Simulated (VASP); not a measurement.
# GaMo3 (Pm-3n) in VASP: single point with r2SCAN

Aim: the single point of GaMo3 with r2SCAN.

Program: VASP 6.6.1. These are calculated values, not measurements. Logs are shortened: lines on timing, memory, paths and dates and some standing lists are left out, and cuts for length are marked.

## Step 1: The cell of the first run

The structure is cubic, space group Pm-3n (No. 223). The conventional cell has a = 4.945 Å, b = 4.945 Å, c = 4.945 Å, α = 90.00°, β = 90.00°, γ = 90.00°. Within 3.6 Å of Ga (site symmetry m-3) lie 12 Mo at 2.76 Å. Mo (site symmetry -4m2) has 10 Mo at 2.47 to 3.03 Å and 4 Ga at 2.76 Å within 3.3 Å.

## Step 2: Single point, r2SCAN

Contents of POSCAR:

```
GaMo3
1.0
    4.9448300000      0.0000000000      0.0000000000
    0.0000000000      4.9448300000      0.0000000000
    0.0000000000      0.0000000000      4.9448300000
Ga Mo
2 6
Direct
    0.0000000000      0.0000000000      0.0000000000
    0.5000000000      0.5000000000      0.5000000000
    0.2500000000      0.0000000000      0.5000000000
    0.5000000000      0.7500000000      0.0000000000
    0.7500000000      0.0000000000      0.5000000000
    0.5000000000      0.2500000000      0.0000000000
    0.0000000000      0.5000000000      0.7500000000
    0.0000000000      0.5000000000      0.2500000000
```

Contents of INCAR.step1:

```
SYSTEM = GaMo3
  PREC = Accurate
  ENCUT = 520
  ISMEAR = 1
  SIGMA = 0.1
  LREAL = .False.
  LASPH = .True.
  NELM = 100
  NBANDS = 65
  GGA = PE
  ALGO = Normal
  EDIFF = 1E-4
  LWAVE = .True.
  LCHARG = .False.
```

Contents of INCAR.step2:

```
SYSTEM = GaMo3
  PREC = Accurate
  ENCUT = 520
  EDIFF = 1E-6
  ISMEAR = 1
  SIGMA = 0.1
  LREAL = .False.
  LASPH = .True.
  NELM = 100
  ALGO = Normal
  ISIF = 2
  LWAVE = .False.
  LCHARG = .True.
  METAGGA = R2SCAN
  LMIXTAU = .True.
  LELF = .True.
  LVHAR = .True.
  NBANDS = 65
  ISTART = 1
```

Contents of KPOINTS:

```
Automatic mesh
0
Gamma
  5 5 5
  0 0 0
```

Potentials or basis: VASP PAW PBE potentials, release 64 (Ga_d, Mo_sv).

Run with:

```console
$ cat potpaw_PBE.64/Ga_d/POTCAR potpaw_PBE.64/Mo_sv/POTCAR > POTCAR
$ cp INCAR.step1 INCAR
$ mpirun -np 1 vasp_std > vasp.out
$ cp INCAR.step2 INCAR
$ mpirun -np 1 vasp_std > vasp.out
```

OUTCAR:

```text
SYSTEM = GaMo3
   PREC = Accurate
   ENCUT = 520
   EDIFF = 1E-6
   ISMEAR = 1
   LREAL = .False.
   LASPH = .True.
   NELM = 100
   ISIF = 2
   METAGGA = R2SCAN
   ISTART = 1

 ion  position               nearest neighbor table
   1  0.000  0.000  0.000-   3 2.76   4 2.76   5 2.76   6 2.76   7 2.76   8 2.76   3 2.76   5 2.76
                             7 2.76   8 2.76   4 2.76   6 2.76
   2  0.500  0.500  0.500-   3 2.76   4 2.76   5 2.76   6 2.76   7 2.76   8 2.76   4 2.76   6 2.76
                             3 2.76   5 2.76   7 2.76   8 2.76
   3  0.250  0.000  0.500-   5 2.47   5 2.47   1 2.76   1 2.76   2 2.76   2 2.76   8 3.03   4 3.03
                             4 3.03   6 3.03   6 3.03   7 3.03   8 3.03   7 3.03
   4  0.500  0.750  0.000-   6 2.47   6 2.47   1 2.76   2 2.76   2 2.76   1 2.76   8 3.03   5 3.03
                             3 3.03   5 3.03   3 3.03   7 3.03   7 3.03   8 3.03
   5  0.750  0.000  0.500-   3 2.47   3 2.47   1 2.76   1 2.76   2 2.76   2 2.76   8 3.03   4 3.03
                             4 3.03   6 3.03   6 3.03   7 3.03   8 3.03   7 3.03
   6  0.500  0.250  0.000-   4 2.47   4 2.47   1 2.76   2 2.76   2 2.76   1 2.76   8 3.03   3 3.03
                             3 3.03   5 3.03   5 3.03   7 3.03   7 3.03   8 3.03
   7  0.000  0.500  0.750-   8 2.47   8 2.47   1 2.76   2 2.76   1 2.76   2 2.76   3 3.03   4 3.03
                             5 3.03   3 3.03   5 3.03   6 3.03   4 3.03   6 3.03
   8  0.000  0.500  0.250-   7 2.47   7 2.47   1 2.76   2 2.76   1 2.76   2 2.76   3 3.03   4 3.03
                             5 3.03   3 3.03   5 3.03   6 3.03   4 3.03   6 3.03

  LATTYP: Found a simple cubic cell.
 ALAT       =     4.9448300000

  Lattice vectors:

 A1 = (   4.9448300000,   0.0000000000,   0.0000000000)
 A2 = (   0.0000000000,   4.9448300000,   0.0000000000)
 A3 = (   0.0000000000,   0.0000000000,   4.9448300000)

Analysis of symmetry for initial positions (statically):
=====================================================================
 Subroutine PRICEL returns:
 Original cell was already a primitive cell.

 Routine SETGRP: Setting up the symmetry group for a
 simple cubic supercell.

 Subroutine GETGRP returns: Found 48 space group operations
 (whereof 24 operations were pure point group operations)
 out of a pool of 48 trial point group operations.

The static configuration has the point symmetry T_h .
 The point group associated with its full space group is O_h .

Analysis of symmetry for dynamics (positions and initial velocities):
=====================================================================
 Subroutine PRICEL returns:
 Original cell was already a primitive cell.

 Routine SETGRP: Setting up the symmetry group for a
 simple cubic supercell.

 Subroutine GETGRP returns: Found 48 space group operations
[... 112 lines left out ...]
   NELECT =     110.0000    total number of electrons
   NUPDOWN=      -1.0000    fix difference up-down
   EMIN   =  10.00;   EMAX   =-10.00  energy-range for DOS
   EFERMI =   0.00;   METHOD = LEGACY
   ISMEAR =     1;   SIGMA  =   0.10  broadening in eV -4-tet -1-fermi 0-gaus
   EFERMI_NEDOS =   21; number of points for ismear=-14 and -15
   IALGO  =     38    algorithm
   IMIX   =      4    mixing-type and parameters
     AMIX     =   0.40;   BMIX     =  1.00
     AMIX_MAG =   1.60;   BMIX_MAG =  1.00
  volume/ion in A,a.u.               =      15.11       101.99
  Fermi-wavevector in a.u.,A,eV,Ry     =   1.586309  2.997689 34.237362  2.516375
  Thomas-Fermi vector in A             =   2.685640
   LORBIT       =      0    0 simple, 1 ext, 2 COOP (PROOUT), +10 PAW based schemes
   METAGGA = R2SCAN    functional components
   LHFCALC =     F    Hartree Fock is set to
   AEXX    =    0.0000 exact exchange contribution
   IVDW    =     0    specifies the selected vdW correction
   LEPSILON=     F    determine dielectric tensor
   LRPA    =     F    only Hartree local field effects (RPA)
 non-spin polarized calculation
 Methfessel and Paxton  Order N= 1 SIGMA  =   0.10
  energy-cutoff  :      520.00
  volume of cell :      120.91
 maximum number of plane-waves:      3271
 NGX is ok and might be reduce to    40
   NGX = 19   NGY = 19   NGZ = 19

 number of electron     109.9999962 magnetization

 Free energy of the ion-electron system (eV)
  ---------------------------------------------------
  ext. energy  EPLUGINS =         0.00000000
  ---------------------------------------------------
  free energy    TOTEN  =      -180.89058954 eV

  energy without entropy =     -180.88608273  energy(sigma->0) =     -180.88908727

 E-fermi :  11.5352     XC(G=0): -14.5234

 val. band max:       11.3958600647   @ k =   0.4000   0.4000   0.0000
 cond. band min:      11.5411342617   @ k =   0.4000   0.4000   0.4000
 fundamental gap:      0.1452741970
 Fermi energy:        11.5352131177

 k-point     1 :       0.0000    0.0000    0.0000
  band No.  band energies     occupation
      1     -51.5733      2.00000
      2     -51.4620      2.00000
      3     -51.4620      2.00000
      4     -51.1400      2.00000
      5     -51.1400      2.00000
      6     -51.1400      2.00000
[... 669 lines left out ...]
     64      13.5895      0.00000
     65      13.5958      0.00000

------------------------ aborting loop because EDIFF is reached ----------------------------------------

  FORCE on cell =-STRESS in cart. coord.  units (eV):
  Direction    XX          YY          ZZ          XY          YZ          ZX
  --------------------------------------------------------------------------------------
  -------------------------------------------------------------------------------------
  Total       -0.2402965     -0.2402965     -0.2402965     -0.0000000      0.0000000      0.0000000
  in kB       -3.1842262     -3.1842262     -3.1842262     -0.0000000      0.0000000      0.0000000
  external PRESSURE =      -3.1842262 kB  Pullay stress =       0.0000000 kB

 VOLUME and BASIS-vectors are now :
 -----------------------------------------------------------------------------
  energy-cutoff  :      520.00
  volume of cell :      120.91
      direct lattice vectors                 reciprocal lattice vectors
     4.944830000  0.000000000  0.000000000     0.202231422  0.000000000  0.000000000
     0.000000000  4.944830000  0.000000000     0.000000000  0.202231422  0.000000000
     0.000000000  0.000000000  4.944830000     0.000000000  0.000000000  0.202231422

 POSITION                                       TOTAL-FORCE (eV/Angst)
 -----------------------------------------------------------------------------------
      0.00000      0.00000      0.00000         0.000000      0.000000     -0.000000
      2.47241      2.47241      2.47241         0.000000      0.000000     -0.000000
      1.23621      0.00000      2.47241        -0.000000      0.000000      0.000000
      2.47241      3.70862      0.00000         0.000000      0.000000      0.000000
      3.70862      0.00000      2.47241         0.000000     -0.000000     -0.000000
      2.47241      1.23621      0.00000        -0.000000      0.000000     -0.000000
      0.00000      2.47241      3.70862         0.000000      0.000000     -0.000000
      0.00000      2.47241      1.23621        -0.000000     -0.000000     -0.000000
 -----------------------------------------------------------------------------------
    total drift:                                0.000000     -0.000000      0.000000

  FREE ENERGIE OF THE ION-ELECTRON SYSTEM (eV)
  ---------------------------------------------------
  free  energy   TOTEN  =      -180.8905895398 eV

  energy  without entropy=     -180.8860827267  energy(sigma->0) =     -180.88908727
```

OUTCAR.step1:

```text
SYSTEM = GaMo3
   PREC = Accurate
   ENCUT = 520
   ISMEAR = 1
   LREAL = .False.
   LASPH = .True.
[... 918 lines left out ...]
      2.47241      1.23621      0.00000        -0.000000      0.000000     -0.000000
      0.00000      2.47241      3.70862         0.000000     -0.000000     -0.000000
      0.00000      2.47241      1.23621        -0.000000      0.000000     -0.000000
 -----------------------------------------------------------------------------------
    total drift:                                0.000000     -0.000000      0.000000

  FREE ENERGIE OF THE ION-ELECTRON SYSTEM (eV)
  ---------------------------------------------------
  free  energy   TOTEN  =       -72.7235079038 eV

  energy  without entropy=      -72.7179941463  energy(sigma->0) =      -72.72166998
```

Wall time 3.4 min (1 thread of Intel Xeon Platinum 8488C (Sapphire Rapids), shared host); peak memory 0.28 GiB.

Results:

```yaml
Free_energy: -180.8906 eV
Pressure: -0.3 GPa
Band_gap_on_the_k_mesh: zero (bands 55 and 56 overlap by 2.43 eV)
```

Caveat: the PAW data sets were made with another functional, which shifts forces and pressure a little.

The gap in the log of VASP goes by the Fermi energy; the results here count the filled bands.